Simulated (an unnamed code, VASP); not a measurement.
**Cross-check of MgH2O2 between VASP and the unnamed code**

Aim: how closely do two programs agree when they are given the same cell, functional and k mesh? The cell is taken from a series of runs on this material, whose earlier steps may have relaxed, scaled, displaced or heated it; both programs get it as it stands.

Calculated with the unnamed code; plane waves, with VASP 6.6.1 beside it; PBE.

### Step 1. The structure

The cell holds 5 atoms: 1 Mg, 2 O and 2 H. Its edges and angles: a = 3.185 Å, b = 3.185 Å, c = 19.000 Å, α = 90.0°, β = 90.0°, γ = 60.0°. Vacuum lies along c.

### Step 2. VASP: single point, PBE

With cell and atoms fixed, the geometry can't cause a difference; cores, projectors, grids and the points listed under the comparison can.

Lines of VASP's logs that name or quote its potential files are left out.

Input file INCAR:

```
SYSTEM = MgH2O2
PREC = Accurate
ENCUT = 520
EDIFF = 1E-6
ISMEAR = 0
SIGMA = 0.01
LREAL = .False.
LASPH = .True.
NELM = 60
ALGO = Normal
ISIF = 2
LWAVE = .False.
LCHARG = .False.
GGA = PE
NBANDS = 16
```

Input file POSCAR:

```
MgH2O2
1.0
    3.1850461998     -0.0212432131      0.0000000000
    1.6107338602      2.7478185895      0.0000000000
    0.0000000000      0.0000000000     19.0000000000
Mg O H
1 2 2
Direct
    0.2951375562      0.3662858038      0.5000000000
   -0.0381750281      0.0329675357      0.5544054156
    0.6284558243      0.6995983881      0.4455945844
    0.9616423071      0.0330861194      0.6051328591
    0.6283372406      0.6997810529      0.3948671409
```

Input file KPOINTS:

```
regular mesh
0
Gamma
  10 10 1
  0 0 0
```

PAW data sets: Mg, O and H (PBE family, release 64).

Command:

```bash
$ mpirun -np 1 vasp_std > vasp.out
```

Numbers of over 12 decimals in the logs are rounded to 6 here.

The log of the run:

```text
[banner, memory and clock lines left out]
POSCAR found type information on POSCAR MgO H
 POSCAR found :  3 types and       5 ions
 LDA part: xc-table for (Slater+PW92), standard interpolation
 POSCAR, INCAR and KPOINTS ok, starting setup
 FFT: planning ... GRIDC
 FFT: planning ... GRID_SOFT
 FFT: planning ... GRID
 WAVECAR not read
 entering main loop
N       E                     dE             d eps       ncg     rms          rms(c)
DAV:   1     0.127196341075E+03    0.12720E+03   -0.58806E+03   992   0.742E+02
DAV:   2    -0.128758771539E+02   -0.14007E+03   -0.12178E+03  1512   0.185E+02
DAV:   3    -0.309240767106E+02   -0.18048E+02   -0.17924E+02  1272   0.796E+01
DAV:   4    -0.311588284553E+02   -0.23475E+00   -0.23470E+00  1200   0.112E+01
DAV:   5    -0.311610753180E+02   -0.22469E-02   -0.22468E-02  1296   0.101E+00    0.112E+01
DAV:   6    -0.271350021405E+02    0.40261E+01   -0.11201E+01  1256   0.236E+01    0.374E+00
DAV:   7    -0.270514397672E+02    0.83562E-01   -0.11130E+00  1304   0.448E+00    0.271E+00
DAV:   8    -0.268718861887E+02    0.17955E+00   -0.33875E-01  1304   0.437E+00    0.981E-01
DAV:   9    -0.268219309471E+02    0.49955E-01   -0.12188E-01  1328   0.227E+00    0.290E-01
DAV:  10    -0.268038559683E+02    0.18075E-01   -0.10391E-02  1312   0.682E-01    0.136E-01
DAV:  11    -0.268012560736E+02    0.25999E-02   -0.14434E-03  1272   0.239E-01    0.945E-02
DAV:  12    -0.268024696769E+02   -0.12136E-02   -0.21088E-03  1112   0.262E-01    0.388E-02
DAV:  13    -0.268037670599E+02   -0.12974E-02   -0.13896E-04  1088   0.689E-02    0.195E-02
DAV:  14    -0.268052300006E+02   -0.14629E-02   -0.17922E-04   992   0.712E-02    0.918E-03
DAV:  15    -0.268056488718E+02   -0.41887E-03   -0.51311E-05  1016   0.397E-02    0.656E-03
DAV:  16    -0.268058032897E+02   -0.15442E-03   -0.17087E-05  1088   0.219E-02    0.300E-03
DAV:  17    -0.268059490467E+02   -0.14576E-03   -0.11888E-05  1024   0.158E-02    0.255E-03
DAV:  18    -0.268059737527E+02   -0.24706E-04   -0.15892E-06   920   0.846E-03    0.217E-03
DAV:  19    -0.268059913270E+02   -0.17574E-04   -0.78097E-07   816   0.558E-03    0.340E-04
DAV:  20    -0.268059922501E+02   -0.92311E-06   -0.12111E-07   920   0.227E-03
   1 F= -.26805992E+02 E0= -.26805992E+02  d E =-.461900E-38
```

Parts of OUTCAR (step 2):

```text
 ion  position               nearest neighbor table
   1  0.295  0.366  0.500-   2 2.11   3 2.11   3 2.11   2 2.11   2 2.11   3 2.11
   2  0.962  0.033  0.554-   4 0.96   1 2.11   1 2.11   1 2.11
   3  0.628  0.700  0.446-   5 0.96   1 2.11   1 2.11   1 2.11
   4  0.962  0.033  0.605-   2 0.96
   5  0.628  0.700  0.395-   3 0.96

----------------------------------------------------------------------------------------

  volume of cell :     166.9368

  direct lattice vectors                    reciprocal lattice vectors
     3.185046200 -0.021243213  0.000000000     0.312744460 -0.183326546  0.000000000
     1.610733860  2.747818590  0.000000000     0.002417808  0.362507758  0.000000000
     0.000000000  0.000000000 19.000000000     0.000000000  0.000000000  0.052631579

 Following reciprocal coordinates:
            Coordinates               Weight
  0.000000  0.000000  0.000000      1.000000
  0.100000  0.000000  0.000000      4.000000
  0.200000  0.000000  0.000000      4.000000
  0.300000  0.000000  0.000000      4.000000
  0.400000  0.000000  0.000000      4.000000
  0.500000  0.000000  0.000000      2.000000
  0.100000  0.100000  0.000000      2.000000
  0.200000  0.100000  0.000000      4.000000
  0.300000  0.100000  0.000000      4.000000
  0.400000  0.100000  0.000000      4.000000
  0.500000  0.100000  0.000000      4.000000
 -0.400000  0.100000  0.000000      4.000000
 -0.300000  0.100000  0.000000      4.000000
 -0.200000  0.100000  0.000000      4.000000
 -0.100000  0.100000  0.000000      2.000000
  0.200000  0.200000  0.000000      2.000000
[...]
15       7.0805      0.00000
     16       7.4038      0.00000

 k-point    13 :      -0.3000    0.1000    0.0000
  band No.  band energies     occupation
      1     -20.8541      2.00000
      2     -20.5981      2.00000
      3      -8.9665      2.00000
      4      -7.9277      2.00000
      5      -5.5386      2.00000
      6      -5.0345      2.00000
      7      -4.4264      2.00000
      8      -3.8064      2.00000
      9       2.4703      0.00000
     10       2.5824      0.00000
     11       3.8898      0.00000
     12       4.6855      0.00000
     13       5.5083      0.00000
     14       6.9760      0.00000
     15       7.2221      0.00000
     16       7.5067      0.00000

 k-point    14 :      -0.2000    0.1000    0.0000
  band No.  band energies     occupation
      1     -21.0093      2.00000
      2     -20.6322      2.00000
      3      -9.2409      2.00000
      4      -7.7336      2.00000
      5      -4.9993      2.00000
      6      -4.7436      2.00000
      7      -4.1968      2.00000
      8      -3.6845      2.00000
      9       1.4106      0.00000
     10       1.5399      0.00000
     11       2.7181      0.00000
     12       3.5721      0.00000
     13       4.3791      0.00000
     14       5.8949      0.00000
     15       6.5615      0.00000
     16       7.4849      0.00000

 k-point    15 :      -0.1000    0.1000    0.0000
  band No.  band energies     occupation
      1     -21.1481      2.00000
      2     -20.6775      2.00000
      3      -9.4566      2.00000
      4      -7.6123      2.00000
      5      -4.4652      2.00000
      6      -4.3184      2.00000
      7      -3.9656      2.00000
      8      -3.5451      2.00000
      9       0.6167      0.00000
     10       0.8510      0.00000
     11       1.9223      0.00000
     12       2.8215      0.00000
     13       3.5446      0.00000
     14       5.1027      0.00000
     15       5.7199      0.00000
     16       6.7756      0.00000

 [... further k-points ...]

------------------------ aborting loop because EDIFF is reached ----------------------------------------

  FORCE on cell =-STRESS in cart. coord.  units (eV):
  Direction    XX          YY          ZZ          XY          YZ          ZX
  --------------------------------------------------------------------------------------
  augment    14.94113    14.94066    11.69806    -0.00014     0.00032     0.00057
  -------------------------------------------------------------------------------------
  Total       -0.1954620     -0.1970200      0.1721654      0.0013089     -0.0003563     -0.0006267
  in kB       -1.8759480     -1.8909016      1.6523586      0.0125622     -0.0034199     -0.0060151
  external PRESSURE =      -0.7048303 kB  Pullay stress =       0.0000000 kB

 VOLUME and BASIS-vectors are now :
 -----------------------------------------------------------------------------
  energy-cutoff  :      520.00
  volume of cell :      166.94
      direct lattice vectors                 reciprocal lattice vectors
     3.185046200 -0.021243213  0.000000000     0.312744460 -0.183326546  0.000000000
     1.610733860  2.747818590  0.000000000     0.002417808  0.362507758  0.000000000
     0.000000000  0.000000000 19.000000000     0.000000000  0.000000000  0.052631579

 POSITION                                       TOTAL-FORCE (eV/Angst)
 -----------------------------------------------------------------------------------
      1.53002      1.00022      9.50000        -0.000012      0.000021      0.000000
      3.11656      0.07016     10.53370        -0.000542     -0.000051     -0.137561
      3.12853      1.90902      8.46630         0.000321      0.000440      0.137561
      3.11617      0.07049     11.49752         0.000182     -0.000167      0.134396
      3.12844      1.90952      7.50248         0.000050     -0.000242     -0.134396
 -----------------------------------------------------------------------------------
    total drift:                                0.000000      0.000096      0.000001

  FREE ENERGIE OF THE ION-ELECTRON SYSTEM (eV)
  ---------------------------------------------------
  free  energy   TOTEN  =       -26.8059922501 eV

  energy  without entropy=      -26.8059922501  energy(sigma->0) =      -26.80599225

[... 9 further parts left out ...]
```

### Step 3. The unnamed code: single point, PBE

The unnamed code runs on its default PAW (the set named soft_2) files.

The same cell, functional and mesh now go to the unnamed code.

Input file input.yaml:

```yaml
crystal:
  lattice:
    - [3.1850461998, -0.0212432131, 0.0]
    - [1.6107338602, 2.7478185895, 0.0]
    - [0.0, 0.0, 19.0]
  atoms:
    - { symbol: Mg, position: [0.2951375562, 0.3662858038, 0.5] }
    - { symbol: O, position: [-0.0381750281, 0.0329675357, 0.5544054156] }
    - { symbol: O, position: [0.6284558243, 0.6995983881, 0.4455945844] }
    - { symbol: H, position: [0.9616423071, 0.0330861194, 0.6051328591] }
    - { symbol: H, position: [0.6283372406, 0.6997810529, 0.3948671409] }
kpoints:
  mp_grid: { grid: [10, 10, 1] }
scf:
  occupations: { method: fixed }
hamiltonian:
  xc: pbe
  pseudopotentials: { kind: paw }
basis:
  ecutwfc: 600
output:
  optics:
    e_range: [0, 10]
    de: 0.05
    sigma: 0.1
    nscf_kmesh: { grid: [15, 15, 1] }
    bands: { spectra_wanted_up_to: 10 }
```

Command:

```bash
$ dft run input.yaml --threads 4 --pin off --max-ram 8192MiB --backend cpu --events-out ev --progress --plain --runs-dir out
```

The log of the run:

```text
Engine: dft, x86_64-unknown-linux-gnu
Pseudopotentials: kind: paw
Pseudopotential: Mg, paw, valence charge 10, recommended cutoff 420 eV (normal), Mg.paw
Pseudopotential: O, paw, valence charge 6, recommended cutoff 420 eV (normal), O.paw
Pseudopotential: H, paw, valence charge 1, recommended cutoff 420 eV (normal), H.paw
Functional definition: PBE
  parameter kappa = 0.804
  parameter beta = 0.066725
  exchange = pbe_x(kappa = kappa, mu = beta*pi^2/3)
  correlation = pbe_c(beta = beta)
Crystal: 5 atoms, lattice volume = 166.937 Å³
Basis set: ecut = 600 eV, 5595 PW (Γ)
Bands: 17, of which v1, the nominal top of the filled ones, is band 12 counted from 1 (11 counted from 0)
Symmetry: 2 space group operations
Space group: C2 (ITA 5), of the structure as read, at distance tolerance 5.5e-5 Å
k-points: 31 of 100 (time reversal used)
Non-local potential: Mg, projectors of the file, l = 0: 3, l = 1: 2, l = 2: 1
Non-local potential: O, projectors of the file, l = 0: 2, l = 1: 2, l = 2: 1
Non-local potential: H, projectors of the file, l = 0: 2, l = 1: 1
PAW form: soft (Blöchl's): semilocal exchange-correlation on the pseudo side does not see the compensation charge
PAW one-centre angular grid: Mg, 110 points (default); XC on 64 Gauss nodes
PAW one-centre angular grid: O, 110 points (default); XC on 64 Gauss nodes
PAW one-centre angular grid: H, 110 points (default); XC on 64 Gauss nodes
Initial density: superposition of atomic densities (neutral atoms: chi_scale 0, normalization atom), corrected by the library's trained network
Initial wavefunctions: pseudopotential atomic-orbital guess
Functional: x = pbe(κ = 0.804, μ = 0.219515), c = pbe(β = 0.066725)
SCF iter   1: F=—  HF=-3094.035607 eV  |F-HF|=—  |Δ(HF+E_count)|=         —  Δρ=1.06e-3  dr2=3.91e-3  ethr=1.77e-3  ⟨swp⟩=4.7  Hψ=2301  notcnv=0  defer=90
preconditioner: auto → none  [insulator: Δε(μ)=3.415 eV  Ē_g=13.517 eV  n_scr=10 (ndim 8)  ℏωp=11.5 eV  f_vac=0.708  ε∞_Penn≈1.7]
SCF iter   2: F=—  HF=-3094.035521 eV  |F-HF|=—  |Δ(HF+E_count)|=   8.55e-5  Δρ=7.68e-4  dr2=1.09e-3  ethr=1.63e-5  ⟨swp⟩=3.8  Hψ=1224  notcnv=0  defer=93
SCF iter   3: F=—  HF=-3094.035314 eV  |F-HF|=—  |Δ(HF+E_count)|=   2.07e-4  Δρ=5.28e-4  dr2=4.48e-4  ethr=4.56e-6  ⟨swp⟩=2.7  Hψ=840  notcnv=0  defer=93
SCF iter   4: F=—  HF=-3094.035215 eV  |F-HF|=—  |Δ(HF+E_count)|=   9.87e-5  Δρ=5.13e-5  dr2=2.39e-6  ethr=1.87e-6  ⟨swp⟩=2.9  Hψ=794  notcnv=0  defer=93
SCF iter   5: F=—  HF=-3094.035236 eV  |F-HF|=—  |Δ(HF+E_count)|=   2.07e-5  Δρ=1.72e-5  dr2=2.80e-7  ethr=9.95e-9  ⟨swp⟩=2.0  Hψ=961  notcnv=0  defer=93
SCF iter   6: F=—  HF=-3094.035237 eV  |F-HF|=—  |Δ(HF+E_count)|=   7.18e-7  Δρ=2.67e-6  dr2=7.16e-9  ethr=1.17e-9  ⟨swp⟩=2.0  Hψ=896  notcnv=0  defer=93
SCF iter   7: F=—  HF=-3094.035237 eV  |F-HF|=—  |Δ(HF+E_count)|=   7.74e-9  Δρ=6.17e-7  dr2=3.13e-10  ethr=2.98e-11  ⟨swp⟩=2.0  Hψ=868  notcnv=0  defer=93
SCF iter   8: F=—  HF=-3094.035237 eV  |F-HF|=—  |Δ(HF+E_count)|=  2.00e-11  Δρ=1.36e-7  dr2=3.55e-11  ethr=1.30e-12  ⟨swp⟩=2.0  Hψ=868  notcnv=0  defer=93
SCF iter   9: F=-3094.035237 eV  HF=-3094.035237 eV  |F-HF|=4.09e-12  |Δ(HF+E_count)|=  1.18e-11  Δρ=1.97e-8  dr2=4.39e-13  ethr=1.00e-12  ⟨swp⟩=10.8  Hψ=2540  notcnv=0
SCF 1 converged in 9 iterations: F = -3094.035237 eV  dr2 = 4.39e-13
  greatest PAW one-centre occupation: 1.000 electrons in one spin orbital (limit 2), on the Mg atom at site 0 (counted from 0), in its partial waves of l = 0
NSCF: frozen V_eff on 64 k-points
NSCF: frozen V_eff on 1 k-points
[...]
output.optics: what the bands over the 30 summed would add to eps1, eps2 and the energy-loss function is held between a lower and an upper bound (12 Lanczos steps). eps1, eps2 and their loss function (loss_summed_bands) are given on every row as the summed bands alone make them. Along an axis, on a row where the two bounds hold the loss function to about 1 % of the greater of itself and 0.5 % of |1/eps|, its cell (loss_completed) is given, with the completed eps1 and eps2 that it is formed of (a cell that is left empty reads nan in the table and null in the record). The two bounds hold it so along every axis on all 201 rows up to 10.000 eV. [rest of the remark cut]
SCF converged after 9 iterations
Free energy (F): -3094.035237 eV
Harris-Foulkes:  -3094.035237 eV  (|F-HF|=4.09e-12)
Internal energy: -3094.035237 eV  (E = F + TS)
E sigma→0 (E₀):  -3094.035237 eV
Fermi energy:    -2.724378 eV
--- Per-component energies (eV) ---
  E_band       = -539.234104
  E_kinetic    = 457.778861
  E_local      = -14880.442412  (includes V_loc(G=0)·N_el)
  E_nonlocal   = 195.025942
  E_hartree    = 7020.008548
  E_xc         = -195.461982
  E_vxc        = -250.016282  (∫ρ·V_xc dr)
  E_paw        = -610.569967  (= ΣΔE_a)
  E_vpaw       = -101.598437  (= ΣTr[D̂ρ^β])
  E_aug_tail   = 0.001144  (compensation charges beyond the density's cutoff)
  E_ewald      = 4919.624629
  E_smearing   = -0.000000  (= −TS)
  E_closure    = -0.000000  (closes the sum)
  Σ components = -3094.035237   (vs F -3094.035237, Δ=0.00e0)
--- Band table (eV; the first three rows and the last of 31) ---
  k-point 0: bands = [... 8 lower, -3.2699, -3.2696, -2.7244, -2.7244, 0.6380, 1.0554, 2.0439, 2.9414, ... 1 higher]
  k-point 1: bands = [... 8 lower, -3.4719, -3.3214, -3.0073, -2.7533, 0.8953, 1.2321, 2.2527, 3.1342, ... 1 higher]
  k-point 2: bands = [... 8 lower, -3.9881, -3.5802, -3.4505, -2.8311, 1.5505, 1.7538, 2.8614, 3.7025, ... 1 higher]
  k-point 30: bands = [... 8 lower, -5.1874, -4.5531, -3.7565, -3.0410, 4.6892, 5.0354, 5.7305, 5.8078, ... 1 higher]
```

Run time: 12 s. Hardware: 4 threads of AMD EPYC 9R45 (Zen 5), shared host; peak memory 1.2 GiB.

Reading the cycles: dr2 is the Hartree energy of the density residual (eV), the measure of convergence; HF is the Harris–Foulkes estimate of the energy, which meets the free energy F at convergence.

### Step 4. Differences

Known differences besides the potentials themselves: fixed occupations in the unnamed code, narrow Gaussian smearing in VASP; the data sets hold 24 valence electrons in the unnamed code (on its default PAW (the set named soft_2) files) and 16 in VASP; the cutoff is 600 eV in the unnamed code and 520 eV in VASP. Total energies have different zeros and are not compared.

Compared:

| quantity | unnamed code | VASP | difference |
| --- | --- | --- | --- |
| gap on the k mesh (eV) | 3.362 | 3.334 | +0.028 |

A gap on the mesh is an upper bound, since the band edges may lie between its points. Where the cell holds vacuum, a pressure given here is an average over it and none of the material.

### Step 5. Summary of results

| Property | Result |
| --- | --- |
| difference in gap on the k mesh (single point, PBE) | 0.028 eV |

The difference in gap on the k mesh is 0.028 eV (single point, PBE), within the 0.08 eV picked in this series as the mark of a large difference. The data sets hold unlike numbers of valence electrons (24 in the unnamed code and 16 in VASP), so part of the differences may come from the potentials. How closely two codes agree says nothing of how well the functional describes the real material.

[Lines on the potential files, build, host, timing and source positions are cut from VASP's logs without a mark.]

[Logs are printed without paths, hosts, clocks, repeated set-up lines and the standing remarks that a program may print on its own settings, such as how far it seeks lower states.]

[Hosts, paths, dates, database ids (printed as entryN), source tags and the programs' standing remarks are cut or masked in the printed files.]

[VASP runs that did not converge can be left out without a line of their own.]
